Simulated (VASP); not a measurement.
Wanted: the native input for a VASP 6.6.1 run.

- Task: relaxation of cell and atoms
- Functional: PBEsol
- Potentials or basis: VASP PAW PBE potentials, release 64 (Ca_sv, Pb_d)
- Cutoff: 600 eV
- k mesh: 4 × 4 × 4
- Occupations: fermi-dirac, width 0.1 eV
- Spin: no spin polarisation
- Dipole correction: no
- Further INCAR settings: ALGO = Normal; EDIFF = 1e-07; IBRION = 2; EDIFFG = -0.01; NSW = 60; ISIF = 3

The structure of CaPb3 lies in POSCAR:

```
CaPb3
1.0
    4.8503640000      0.0000000000      0.0000000000
    0.0000000000      4.8503640000      0.0000000000
    0.0000000000      0.0000000000      4.8503640000
Ca Pb
1 3
Direct
    0.0000000000      0.0000000000      0.0000000000
    0.0000000000      0.5000000000      0.5000000000
    0.5000000000      0.0000000000      0.5000000000
    0.5000000000      0.5000000000      0.0000000000
```

The input as run:

INCAR

```
SYSTEM = CaPb3
  PREC = Accurate
  ENCUT = 600
  EDIFF = 1E-7
  ISMEAR = -1
  SIGMA = 0.1
  LREAL = .FALSE.
  LASPH = .TRUE.
  NELM = 100
  ALGO = Normal
  ISIF = 3
  LWAVE = .FALSE.
  LCHARG = .FALSE.
  GGA = PS
  IBRION = 2
  NSW = 60
  EDIFFG = -0.01
```

KPOINTS

```
Automatic mesh
0
G
  4 4 4
  0 0 0
```

Potentials or basis: VASP PAW PBE potentials, release 64 (Ca_sv, Pb_d).

Run with:

```bash
$ cat potpaw_PBE.64/Ca_sv/POTCAR potpaw_PBE.64/Pb_d/POTCAR > POTCAR
$ mpirun -np 1 vasp_std > vasp.out
```

Results of the run:

The relaxed volume is 29.15 Å³/atom. The relaxed cell is a = 4.885 Å, b = 4.885 Å, c = 4.885 Å, α = 90.00°, β = 90.00°, γ = 90.00° and the space group after relaxing (to 0.05 Å) is Pm-3m (No. 221). The energy gained by relaxing is 1.8 meV/atom, the ionic steps are 3 and the pressure after relaxing is 0.0 GPa. The band gap on the k mesh is none (metal or under the smearing width).

Caveat: the PAW data sets were made with another functional, which shifts forces and pressure a little.

It took 68 s on 1 thread of AMD EPYC 9R45 96-Core Processor (Zen 5) (shared host), peak memory 0.23 GiB.
